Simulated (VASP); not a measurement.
# AlV2C: magnetic orders

Wanted: the lowest of several collinear orders of AlV2C. The start is a computed cell from the Materials Project.

Calculated with VASP 6.6.1; PBEsol, DFT+U (V d 5 eV), spin-polarised, from parallel moments; plane waves and PAW (V, Al, C), in the first sound run; inputs show where later runs differ.

**1. Set-up**

The structure is hexagonal, space group P6_3/mmc (No. 194). The conventional cell has a = 2.888 Å, b = 2.888 Å, c = 13.105 Å, α = 90.00°, β = 90.00°, γ = 120.00°. V has 3 C at 2.02 Å and 3 Al at 2.72 Å nearest. Al has 6 V at 2.72 Å and 6 Al at 2.89 Å nearest. C has 6 V at 2.02 Å nearest. Farther neighbours are not listed.

**2. Magnetic order, start order fm, signs ++++**

Each run starts from other signs of the moments at the same geometry and cutoff; gentle mixing helps it keep them. Any wave vector in a name is a fraction of the reciprocal vectors of the first cell as typed.

INCAR reads:

```
SYSTEM = AlV2C
PREC = Normal
ENCUT = 480
EDIFF = 1E-06
NELM = 150
ISMEAR = 0
SIGMA = 0.05
LREAL = .FALSE.
ALGO = Normal
GGA = PS
NBANDS = 31
ISPIN = 2
MAGMOM = 2 2 2 2 0 0 0 0
LDAU = .TRUE.
LDAUTYPE = 2
LDAUL = 2 -1 -1
LDAUU = 5 0 0
LDAUJ = 0 0 0
LDAUPRINT = 1
LASPH = .TRUE.
LMAXMIX = 4
LORBIT = 11
LWAVE = .FALSE.
LCHARG = .TRUE.
AMIX = 0.2
BMIX = 1E-04
AMIX_MAG = 0.8
BMIX_MAG = 1E-04
```

POSCAR reads:

```
AlV2C
1.0
    2.8875990726      0.0000000000      0.0000000000
   -1.4437995363      2.5007341528      0.0000000000
    0.0000000000      0.0000000000     13.1048231100
V Al C
4 2 2
Direct
    0.3333333333      0.6666666667      0.9136157800
    0.6666666667      0.3333333333      0.0863842200
    0.6666666667      0.3333333333      0.4136157800
    0.3333333333      0.6666666667      0.5863842200
    0.6666666667      0.3333333333      0.7500000000
    0.3333333333      0.6666666667      0.2500000000
    0.0000000000      0.0000000000      0.5000000000
    0.0000000000      0.0000000000      0.0000000000
```

KPOINTS reads:

```
Automatic mesh
0
Gamma
7 7 2
0 0 0
```

PAW data sets: V, Al and C (PBE family, release 64).

Command:

```
> mpirun -np 1 vasp_std
```

Then come: magnetic order, start order AFM 1, signs ++--; magnetic order, start order AFM 2, signs +--+; magnetic order, start order AFM 3, signs +-+-; magnetic order, start order ferri 4, signs +++-; the series together; no spin polarisation; summary; magnetic order, other settings, mode wide, sound yes.

Q: Predict the mean moment in the lowest run.

The lowest run started as afm 1 and holds 1.15 μB on average over the atoms that were given a moment; the next state, from fm, lies 55.4 meV a magnetic atom higher. The runs hold very different moments, so the differences mix spin states with orders. It ends with the signs ++-- and a net moment of 0.00 μB a cell: opposed moments that cancel. The cell was not relaxed for each state; their pressures run from 9.3 to 17.2 GPa, which can move the order.

| Property | Result |
| --- | --- |
| mean moment in the lowest run | 1.15 μB |

On this k mesh the moments and energy differences of a metal are not converged, and no denser mesh was tried, so the order found is tentative. Only these collinear orders were tried, and their comparison leaves spin-orbit coupling out.

Wall times in the study that this comes from, which may hold more runs than are used here (VASP, SCF, AlV2C, 8 atoms, k-mesh 7×7×2, cutoff 480 eV), all on 1 MPI rank of Intel Xeon Platinum 8488C (Sapphire Rapids), shared host:

| level | runs | wall time |
| --- | --- | --- |
| PBEsol+U, spin-polarised | 6 | 1.8 to 3.4 min each |
| PBEsol+U | 1 | 59 s |

[Lines on the potential files, build, host, timing and source positions are cut from VASP's logs without a mark.]

[Logs are printed without paths, hosts, clocks, repeated set-up lines and the standing remarks that a program may print on its own settings, such as how far it seeks lower states.]

[Hosts, paths, dates, database ids (printed as entryN), source tags and the programs' standing remarks are cut or masked in the printed files.]

[Runs that stopped without an error message from VASP are left out.]

[In band tables of VASP the shares of atoms and orbitals are scaled to a sum of 1 inside the atoms' spheres.]
